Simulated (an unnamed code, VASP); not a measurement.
## Zn11Ge23O57 (glassy 68GeO2-32ZnO (mol %)): VASP beside the unnamed code

Aim: how closely do two programs agree when they are given the same cell, functional and k mesh? The cell is taken from a series of runs on this material, whose earlier steps may have relaxed, scaled, displaced or heated it; both programs get it as it stands.

Main program and level: unnamed code; plane waves, with VASP 6.6.1 beside it; r2SCAN.

**1. The structure**

The cell holds 91 atoms: 23 Ge, 11 Zn and 57 O. Cell: a = 11.046 Å, b = 11.046 Å, c = 11.046 Å, α = 90.0°, β = 90.0°, γ = 90.0°. As first built, before any earlier steps moved the atoms or strained the cell (in the runner's words): 91 atoms (23 Ge, 11 Zn, 57 O) placed at random at 4 g/cm^3, melted at 4000 K for 10 ps at fixed volume with the Morse and Coulomb pair potential with partial charges (Pedone, Malavasi, Menziani, Cormack and Segre, J. Phys. Chem. B 110, 11780 (2006)). Quenched from 4000 K to 300 K at 50 K/ps and fixed volume, held 10 ps at zero pressure, then minimised at fixed cell. The cell carries charge −1.

**2. The unnamed code: single point, r2SCAN**

The unnamed code runs on its PAW soft_1 files.

A single point takes one fixed geometry, so differences don't come from the geometry; what else differs is listed under the comparison.

File input.yaml:

```yaml
crystal:
  lattice:
    - [11.04645, 0.0, 0.0]
    - [0.0, 11.04645, 0.0]
    - [0.0, 0.0, 11.04645]
  atoms:
    - { symbol: Ge, position: [0.58995, 0.99452, 0.09284] }
    - { symbol: Ge, position: [0.56224, 0.53647, 0.29848] }
    - { symbol: Ge, position: [0.03226, 0.6757, 0.78819] }
    - { symbol: Ge, position: [0.33929, 0.9651, 0.46081] }
    - { symbol: Ge, position: [0.5466, 0.72311, 0.75165] }
    - { symbol: Ge, position: [0.37819, 0.38713, 0.11104] }
    - { symbol: Ge, position: [0.93207, 0.26752, 0.05918] }
    - { symbol: Ge, position: [0.87547, 0.87074, 0.40375] }
    - { symbol: Ge, position: [0.04899, 0.59127, 0.30879] }
    - { symbol: Ge, position: [0.80933, 0.06436, 0.8975] }
    - { symbol: Ge, position: [0.43387, 0.50008, 0.57518] }
    - { symbol: Ge, position: [0.10733, 0.49023, 0.03064] }
    - { symbol: Ge, position: [0.81988, 0.39987, 0.27865] }
    - { symbol: Ge, position: [0.53782, 0.23066, 0.65691] }
    - { symbol: Ge, position: [0.77066, 0.38718, 0.7274] }
    - { symbol: Ge, position: [0.72395, 0.75001, 0.15775] }
    - { symbol: Ge, position: [0.97587, 0.15533, 0.34603] }
    - { symbol: Ge, position: [0.26365, 0.17441, 0.28058] }
    - { symbol: Ge, position: [0.01718, 0.21239, 0.6481] }
    - { symbol: Ge, position: [0.77007, 0.61942, 0.90203] }
    - { symbol: Ge, position: [0.16576, 0.81386, 0.25835] }
    - { symbol: Ge, position: [0.29054, 0.96092, 0.06496] }
    - { symbol: Ge, position: [0.13502, 0.48253, 0.57833] }
    - { symbol: Zn, position: [0.63231, 0.82894, 0.49465] }
    - { symbol: Zn, position: [0.49247, 0.16775, 0.92287] }
    - { symbol: Zn, position: [0.81551, 0.58797, 0.5006] }
    - { symbol: Zn, position: [0.82662, 0.84847, 0.68709] }
    - { symbol: Zn, position: [0.07149, 0.96862, 0.87411] }
    - { symbol: Zn, position: [0.59468, 0.06176, 0.39244] }
    - { symbol: Zn, position: [0.35804, 0.96925, 0.7657] }
[... 55 atom lines left out ...]
    - { symbol: O, position: [0.02081, 0.75198, 0.33377] }
    - { symbol: O, position: [0.66323, 0.41664, 0.30932] }
    - { symbol: O, position: [0.32865, 0.82811, 0.15121] }
    - { symbol: O, position: [0.83147, 0.373, 0.12322] }
    - { symbol: O, position: [0.88492, 0.53471, 0.33873] }
    - { symbol: O, position: [0.08818, 0.82024, 0.7669] }
total_charge: -1
kpoints:
  mp_grid: { grid: [1, 1, 1] }
hamiltonian:
  xc: r2scan
  pseudopotentials: { kind: paw, paw: { folder: soft_1 } }
scf:
  occupations: { method: fermi_dirac, width: 0.01 }
  lower_state_search: "off"
output:
  forces: true
  stress: true
  populations: true
  dos:
    method: { smearing: { sigma: 0.15 } }
    de: 0.1
    projected: { site_lists: { Ge: [Ge], O: [O], Zn: [Zn] } }
  eigenvalues: true
  write_density: true
  write_potential: true
  volumetric_format: npy
magnetization:
  spin_polarized: true
  initial_magnetization: 1
```

Command:

```sh
dft run input.yaml --threads 8 --pin off --max-ram 15872MiB --backend cpu --events-out ev --progress --plain --runs-dir out
```

Numbers of over 12 decimals in the logs are rounded to 6 here.

Log:

```text
Engine: dft, aarch64-unknown-linux-gnu
Pseudopotentials: kind: paw
Pseudopotential: Ge, paw, valence charge 14, recommended cutoff 500 eV (meta_gga), soft_1/Ge.paw
Pseudopotential: Zn, paw, valence charge 12, recommended cutoff 500 eV (meta_gga), soft_1/Zn.paw
Pseudopotential: O, paw, valence charge 6, recommended cutoff 500 eV (meta_gga), soft_1/O.paw
Functional definition: r2SCAN
  parameter k0 = 0.174
  parameter k1 = 0.065
  parameter a1 = 4.9479
  exchange = r2scan_x(k0 = k0, k1 = k1, a1 = a1)
  correlation = r2scan_c
Crystal: 91 atoms, lattice volume = 1347.933 Å³
Basis set: ecut = 500 eV, 34265 PW (Γ), exchange–correlation on 324×324×324 points (64 copies of the dense FFT grid, shifted against one another)
Bands: 490, of which v1, the nominal top of the filled ones, is band 399 counted from 1 (398 counted from 0)
Symmetry: 1 space group operations
Space group: P1 (ITA 1), of the structure as read, at distance tolerance 1.1e-4 Å
Magnetic group: BNS 1.1 (UNI 1), of the structure as read, at distance tolerance 1.1e-4 Å
k-points: 1
Non-local potential: Ge, projectors of the file, l = 0: 2, l = 1: 2, l = 2: 3, l = 3: 1
Non-local potential: Zn, projectors of the file, l = 0: 2, l = 1: 2, l = 2: 3, l = 3: 1
Non-local potential: O, projectors of the file, l = 0: 2, l = 1: 2, l = 2: 1
PAW form: soft (Blöchl's): semilocal exchange-correlation on the pseudo side does not see the compensation charge
PAW frozen core: Ge, regenerated for the run's functional (the file was generated under x = pbe(κ = 0.804, μ = 0.219515), c = pbe(β = 0.066725))
PAW frozen core: Zn, regenerated for the run's functional (the file was generated under x = pbe(κ = 0.804, μ = 0.219515), c = pbe(β = 0.066725))
PAW frozen core: O, regenerated for the run's functional (the file was generated under x = pbe(κ = 0.804, μ = 0.219515), c = pbe(β = 0.066725))
PAW one-centre angular grid: Ge, 590 points (default); XC on 160 Gauss nodes
PAW one-centre angular grid: Zn, 590 points (default); XC on 160 Gauss nodes
PAW one-centre angular grid: O, 302 points (default); XC on 160 Gauss nodes
Initial density: superposition of atomic densities (chi_scale 0.1, normalization cell, long waves 6 % of neutral atoms scaled as one to the charged cell's electrons (reshape's long-wave potential 1.06 eV rms, cloud 1.88 Å wide))
Starting moments: Σ|m| = 1 μB on 91 of 91 sites
Initial wavefunctions: pseudopotential atomic-orbital guess
Functional: x = r2scan, c = r2scan; τ floored in thin density (d = 2e-4 eV/Å³)
SCF iter   1: F=-167912.688794 eV  HF=-167976.908007 eV  |F-HF|=6.42e1  |Δ(HF+E_count)|=         —  Δρ=5.17e-2 (↑5.03e-2 ↓5.17e-2)  dr2=1.01e2  dr2_τ=1.83e0  dr2_m=1.51e-2  M=1.000 μB ∫|m|=1.039 μB  β_m=1.00  ethr=3.10e-3  ⟨swp⟩=6.0  Hψ=3984  notcnv=0
preconditioner: auto → Resta (q_TF=auto, 2.500 Å⁻¹)  ε∞=2.9  [insulator: Δε(μ)=1.665 eV  Ē_g=20.719 eV  σ=0.010 eV  W_gap=1.00  n_scr=364 (ndim 8)  ℏωp=28.6 eV  f_vac=0.164  D(μ)=0.00/eV (n_scr^D=0)  ε∞_Penn≈2.9]
spin=Collinear: Resta preconditioning applied to the charge; magnetization (m = ρ↑ − ρ↓) channel mixes plain (no charge-response kernel on spin).
SCF iter   2: F=-167942.634382 eV  HF=-167958.255684 eV  |F-HF|=1.56e1  |Δ(HF+E_count)|=         —  Δρ=3.03e-2 (↑3.01e-2 ↓3.03e-2)  dr2=3.55e1  dr2_τ=1.78e-1  dr2_m=1.06e-3  M=0.906 μB ∫|m|=1.008 μB  β_m=0.30  ethr=3.10e-3  ⟨swp⟩=2.0  Hψ=1588  notcnv=0  defer=170
Mixer restart at iter 2: flushing history
SCF iter   3: F=-167949.560321 eV  HF=-167954.869954 eV  |F-HF|=5.31e0  |Δ(HF+E_count)|=    3.39e0  Δρ=2.03e-2 (↑2.02e-2 ↓2.03e-2)  dr2=1.53e1  dr2_τ=8.60e-2  dr2_m=1.84e-3  M=0.865 μB ∫|m|=1.000 μB  β_m=0.30  ethr=3.10e-3  ⟨swp⟩=2.5  Hψ=995  notcnv=0  defer=170  κ⁻¹=1.0e0(r=1)
SCF iter   4: F=-167953.122429 eV  HF=-167952.969613 eV  |F-HF|=1.53e-1  |Δ(HF+E_count)|=    1.90e0  Δρ=7.22e-3 (↑7.22e-3 ↓7.14e-3)  dr2=1.38e0  dr2_τ=3.51e-2  dr2_m=2.60e-3  M=0.762 μB ∫|m|=0.882 μB  β_m=0.30  ethr=1.91e-3  ⟨swp⟩=2.0  Hψ=1494  notcnv=0  defer=170  κ⁻¹=8.4e-3(r=2)
SCF iter   5: F=-167953.365364 eV  HF=-167953.352741 eV  |F-HF|=1.26e-2  |Δ(HF+E_count)|=   3.83e-1  Δρ=1.69e-3 (↑1.65e-3 ↓1.69e-3)  dr2=1.34e-1  dr2_τ=2.39e-3  dr2_m=1.72e-3  M=0.728 μB ∫|m|=0.845 μB  β_m=0.30  ethr=1.73e-4  ⟨swp⟩=3.0  Hψ=1580  notcnv=0  defer=170  κ⁻¹=7.8e-4(r=3)
SCF iter   6: F=-167953.402281 eV  HF=-167953.398784 eV  |F-HF|=3.50e-3  |Δ(HF+E_count)|=   4.60e-2  Δρ=1.54e-3 (↑1.54e-3 ↓1.53e-3)  dr2=7.78e-2  dr2_τ=4.75e-4  dr2_m=9.42e-4  M=0.734 μB ∫|m|=0.848 μB  β_m=0.30  ethr=1.68e-5  ⟨swp⟩=2.5  Hψ=1258  notcnv=0  defer=170  κ⁻¹=6.3e-4(r=4)
SCF iter   7: F=-167953.410866 eV  HF=-167953.409212 eV  |F-HF|=1.65e-3  |Δ(HF+E_count)|=   1.04e-2  Δρ=5.91e-4 (↑5.37e-4 ↓5.91e-4)  dr2=1.38e-2  dr2_τ=9.04e-5  dr2_m=4.70e-4  M=0.743 μB ∫|m|=0.856 μB  β_m=0.30  ethr=9.76e-6  ⟨swp⟩=4.0  Hψ=1068  notcnv=0  defer=170  κ⁻¹=4.3e-4(r=5)
[...]
k-point 0 ↓: bands = [... 395 lower, 3.3667, 3.4423, 3.5834, 5.9291, 7.6456, 7.7109, 7.9201, 8.0244, ... 87 higher]
--- Löwdin populations: 91 sites ---
  site symbol       q [e]    m [muB]
     0     Ge     12.4964     0.0093
     1     Ge     12.4492     0.0210
     2     Ge     12.4606     0.0226
     3     Ge     12.4852     0.0125
     4     Ge     12.4649     0.0078
     5     Ge     12.4588     0.0185
     6     Ge     12.4487     0.0129
     7     Ge     12.5494     0.0148
     8     Ge     12.4693     0.0171
     9     Ge     12.4938     0.0132
    10     Ge     12.3954     0.0146
    11     Ge     12.4321     0.0230
    12     Ge     12.4475     0.0136
    13     Ge     12.4688     0.0120
    14     Ge     12.4474     0.0129
    15     Ge     12.4536     0.0156
    16     Ge     12.4790     0.0152
    17     Ge     12.4219     0.0127
    18     Ge     12.4732     0.0158
    19     Ge     12.4356     0.0159
    20     Ge     12.5132     0.0085
    21     Ge     12.4888     0.0143
    22     Ge     12.4130     0.0168
    23     Zn     10.4890     0.0163
[...]
83      O      6.7508     0.0031
    84      O      6.9825     0.0046
    85      O      6.7141     0.0025
    86      O      6.7199     0.0067
    87      O      6.8831     0.0054
    88      O      6.7072     0.0034
    89      O      6.8286     0.0036
    90      O      6.9763     0.0060
  spilling = 0.006835 (of n_electrons = 797.000000)
```

Wall time 1.9 min (8 threads of Arm Neoverse V2, shared host); peak memory 5.9 GiB.

**3. VASP: single point, r2SCAN**

The same cell, functional, mesh and smearing now go to VASP, with its own data sets.

Lines of VASP's logs that name or quote its potential files are left out.

File INCAR:

```
SYSTEM = Zn11Ge23O57
PREC = Accurate
ENCUT = 660
EDIFF = 1E-06
NELM = 200
ISMEAR = -1
SIGMA = 0.01
LREAL = Auto
ALGO = Normal
METAGGA = R2SCAN
LASPH = .TRUE.
NELECT = 797
NBANDS = 462
ISPIN = 2
MAGMOM = 0 0 0 0 0 0 0 0.01 0 0 0 0.01 0 0 0 0 0 0 0 0 0 0 0 0 0 0 0 0 0 0 0 0 0 0 0 0 0 0 0 0 0 0 0 0 0.01 0 0.01 0.01 0 0.01 0 0.01 0 0 0 0 0 0 0 0 0 0 0 0 0 0 0 0 0 0 0 0 0 0 0 0 0 0 0 0 0 0 0 0 0 0 0.01 0 0 0 0
LORBIT = 11
LWAVE = .FALSE.
LCHARG = .FALSE.
ISIF = 2
GGA_COMPAT = .FALSE.
LMIXTAU = .TRUE.
```

File POSCAR:

```
Zn11Ge23O57
1.0
   11.0464500000      0.0000000000      0.0000000000
    0.0000000000     11.0464500000      0.0000000000
    0.0000000000      0.0000000000     11.0464500000
Ge Zn O
23 11 57
Direct
    0.5899500000      0.9945200000      0.0928400000
    0.5622400000      0.5364700000      0.2984800000
    0.0322600000      0.6757000000      0.7881900000
    0.3392900000      0.9651000000      0.4608100000
    0.5466000000      0.7231100000      0.7516500000
    0.3781900000      0.3871300000      0.1110400000
    0.9320700000      0.2675200000      0.0591800000
    0.8754700000      0.8707400000      0.4037500000
    0.0489900000      0.5912700000      0.3087900000
    0.8093300000      0.0643600000      0.8975000000
    0.4338700000      0.5000800000      0.5751800000
    0.1073300000      0.4902300000      0.0306400000
    0.8198800000      0.3998700000      0.2786500000
    0.5378200000      0.2306600000      0.6569100000
    0.7706600000      0.3871800000      0.7274000000
    0.7239500000      0.7500100000      0.1577500000
    0.9758700000      0.1553300000      0.3460300000
    0.2636500000      0.1744100000      0.2805800000
    0.0171800000      0.2123900000      0.6481000000
    0.7700700000      0.6194200000      0.9020300000
    0.1657600000      0.8138600000      0.2583500000
    0.2905400000      0.9609200000      0.0649600000
    0.1350200000      0.4825300000      0.5783300000
    0.6323100000      0.8289400000      0.4946500000
    0.4924700000      0.1677500000      0.9228700000
    0.8155100000      0.5879700000      0.5006000000
    0.8266200000      0.8484700000      0.6870900000
    0.0714900000      0.9686200000      0.8741100000
    0.5946800000      0.0617600000      0.3924400000
    0.3580400000      0.9692500000      0.7657000000
[... 55 atom lines left out ...]
    0.0208100000      0.7519800000      0.3337700000
    0.6632300000      0.4166400000      0.3093200000
    0.3286500000      0.8281100000      0.1512100000
    0.8314700000      0.3730000000      0.1232200000
    0.8849200000      0.5347100000      0.3387300000
    0.0881800000      0.8202400000      0.7669000000
```

File KPOINTS:

```
Automatic mesh
0
Gamma
1 1 1
0 0 0
```

The projector-augmented-wave data sets are Ge_d, Zn and O (PBE family, release 64).

Command:

```sh
export OMP_NUM_THREADS=3
mpirun -np 1 vasp_gam
```

Log:

```text
[banner, memory and clock lines left out]
running    1 mpi-ranks, on    1 nodes
[...]
Offloading initialized ...    1 GPUs detected
[...]
|                                                                             |
|               ----> ADVICE to this user running VASP <----                  |
|                                                                             |
|     You enforced a specific xc type in the INCAR file but a different       |
|     [... a line on the potential file left out ...]
|     I HOPE YOU KNOW WHAT YOU ARE DOING!                                     |
|                                                                             |

 LDA part: xc-table for (None), standard interpolation
 POSCAR, INCAR and KPOINTS ok, starting setup
[...]
entering main loop
       N       E                     dE             d eps       ncg     rms          rms(c)
DAV:   1     0.272693269321E+05    0.27269E+05   -0.31987E+05  2272   0.505E+03
DAV:   2     0.636291010476E+04   -0.20906E+05   -0.19563E+05  1848   0.145E+03
DAV:   3     0.107941976746E+02   -0.63521E+04   -0.60085E+04  1944   0.461E+02
DAV:   4    -0.108889273715E+04   -0.10997E+04   -0.10748E+04  2036   0.208E+02
DAV:   5    -0.116887820930E+04   -0.79985E+02   -0.78723E+02  2208   0.580E+01BRMIX: very serious problems
 the old and the new charge density differ
 old charge density:   796.00000 new  797.00000
    0.581E+01
DAV:   6    -0.894458646322E+03    0.27442E+03   -0.18231E+02  2920   0.113E+02    0.280E+01
DAV:   7    -0.904873149185E+03   -0.10415E+02   -0.16093E+02  2128   0.216E+01    0.194E+01
DAV:   8    -0.904270376169E+03    0.60277E+00   -0.20542E+01  2752   0.193E+01    0.816E+00
DAV:   9    -0.904412761939E+03   -0.14239E+00   -0.30731E+00  2800   0.950E+00    0.245E+00
[...]
DAV:  22    -0.904421207334E+03    0.17064E-05   -0.15669E-06  1208   0.898E-03    0.243E-03
DAV:  23    -0.904421205591E+03    0.17428E-05   -0.14696E-06  1216   0.550E-03    0.158E-03
DAV:  24    -0.904421205399E+03    0.19206E-06   -0.96524E-07  1088   0.368E-03
   1 F= -.90442121E+03 E0= -.90441809E+03  d E =-.623217E-02  mag=     0.8124
```

Parts of OUTCAR (step 3):

```text
  FREE ENERGIE OF THE ION-ELECTRON SYSTEM (eV)
  ---------------------------------------------------
  free  energy   TOTEN  =      -904.4212053990 eV

  energy  without entropy=     -904.4149732323  energy(sigma->0) =     -904.41808932

 magnetization (x)
# of ion       s       p       d       tot
------------------------------------------
    1        0.005   0.000  -0.000   0.005
    2        0.011   0.001  -0.000   0.012
    3        0.013   0.001   0.000   0.014
    4        0.007   0.000  -0.000   0.007
    5        0.004   0.000   0.000   0.004
    6        0.010   0.001   0.000   0.011
    7        0.006   0.000  -0.000   0.006
    8        0.011   0.002   0.000   0.013
    9        0.011   0.001  -0.000   0.011
   10        0.007   0.001   0.000   0.007
   11        0.008   0.001  -0.000   0.008
   12        0.013   0.001  -0.000   0.014
   13        0.007   0.000  -0.000   0.007
[...]
--------------------------------------------------
tot          0.427   0.051  -0.001   0.477

[... 2 further parts left out ...]
[key lines of the parts left out:]
E-fermi :   2.5672
```

The run ends at a pressure of -2.13 GPa, with forces up to 0.17 eV/Å.

**4. Side by side**

Known differences besides the potentials themselves: VASP starts from the moments at which the unnamed code ended; VASP keeps PBE cores, the unnamed code makes them for the functional; the cutoff is 500 eV in the unnamed code and 660 eV in VASP (PREC = Accurate, projectors in real space). Total energies have different zeros and are not compared.

Both answers:

| quantity | unnamed code | VASP | difference |
| --- | --- | --- | --- |
| total moment (μB) | 0.81 | 0.81 | 0.00 |

Forces on 9 of the 91 atoms, those with the largest forces and the largest differences (eV/Å; atoms numbered as in POSCAR):

| atom | unnamed code x, y, z | VASP x, y, z |
| --- | --- | --- |
| Ge8 | -0.013, 0.006, 0.007 | 0.060, -0.026, -0.082 |
| Zn26 | 0.032, -0.006, 0.000 | 0.113, -0.021, -0.025 |
| O57 | -0.008, -0.008, 0.002 | 0.060, 0.068, 0.058 |
| O69 | -0.009, 0.017, 0.022 | 0.066, -0.022, -0.073 |
| O72 | -0.016, 0.017, -0.016 | -0.002, 0.071, -0.149 |
| O77 | -0.012, -0.004, -0.002 | -0.018, -0.110, 0.029 |
| O82 | 0.004, -0.008, 0.007 | -0.097, 0.037, 0.052 |
| O86 | 0.005, -0.007, -0.007 | -0.060, 0.087, 0.027 |
| O88 | 0.013, -0.022, 0.022 | 0.032, -0.059, 0.088 |

The forces differ by 39 meV/Å r.m.s., where the r.m.s. force is 0.010 eV/Å in the unnamed code and 0.040 eV/Å in VASP: the atoms lie near their places of rest in the unnamed code, so a percentage would say little (all taken over all components). The cell carries a charge of -1 e against a uniform background, so its pressure also hangs on how the neutralising background is counted, and in a defect's cell a gap may be the spacing between its levels.

**5. Results**

| Item | Value |
| --- | --- |
| r.m.s. force difference (single point, r2SCAN) | 39 meV/Å |

In words: The r.m.s. force difference is 39 meV/Å (single point, r2SCAN), beyond the 12 meV/Å picked in this series as the mark of a large difference. What causes the difference of the single point, r2SCAN pair stays open here. Such differences can come from data sets, numerical settings and the points named under the comparisons, not from the functional's error against experiment.

[Lines on the potential files, build, host, timing and source positions are cut from VASP's logs without a mark.]

[Logs are printed without paths, hosts, clocks, repeated set-up lines and the standing remarks that a program may print on its own settings, such as how far it seeks lower states.]

[Hosts, paths, dates, database ids (printed as entryN), source tags and the programs' standing remarks are cut or masked in the printed files.]

[VASP runs that did not converge can be left out without a line of their own.]
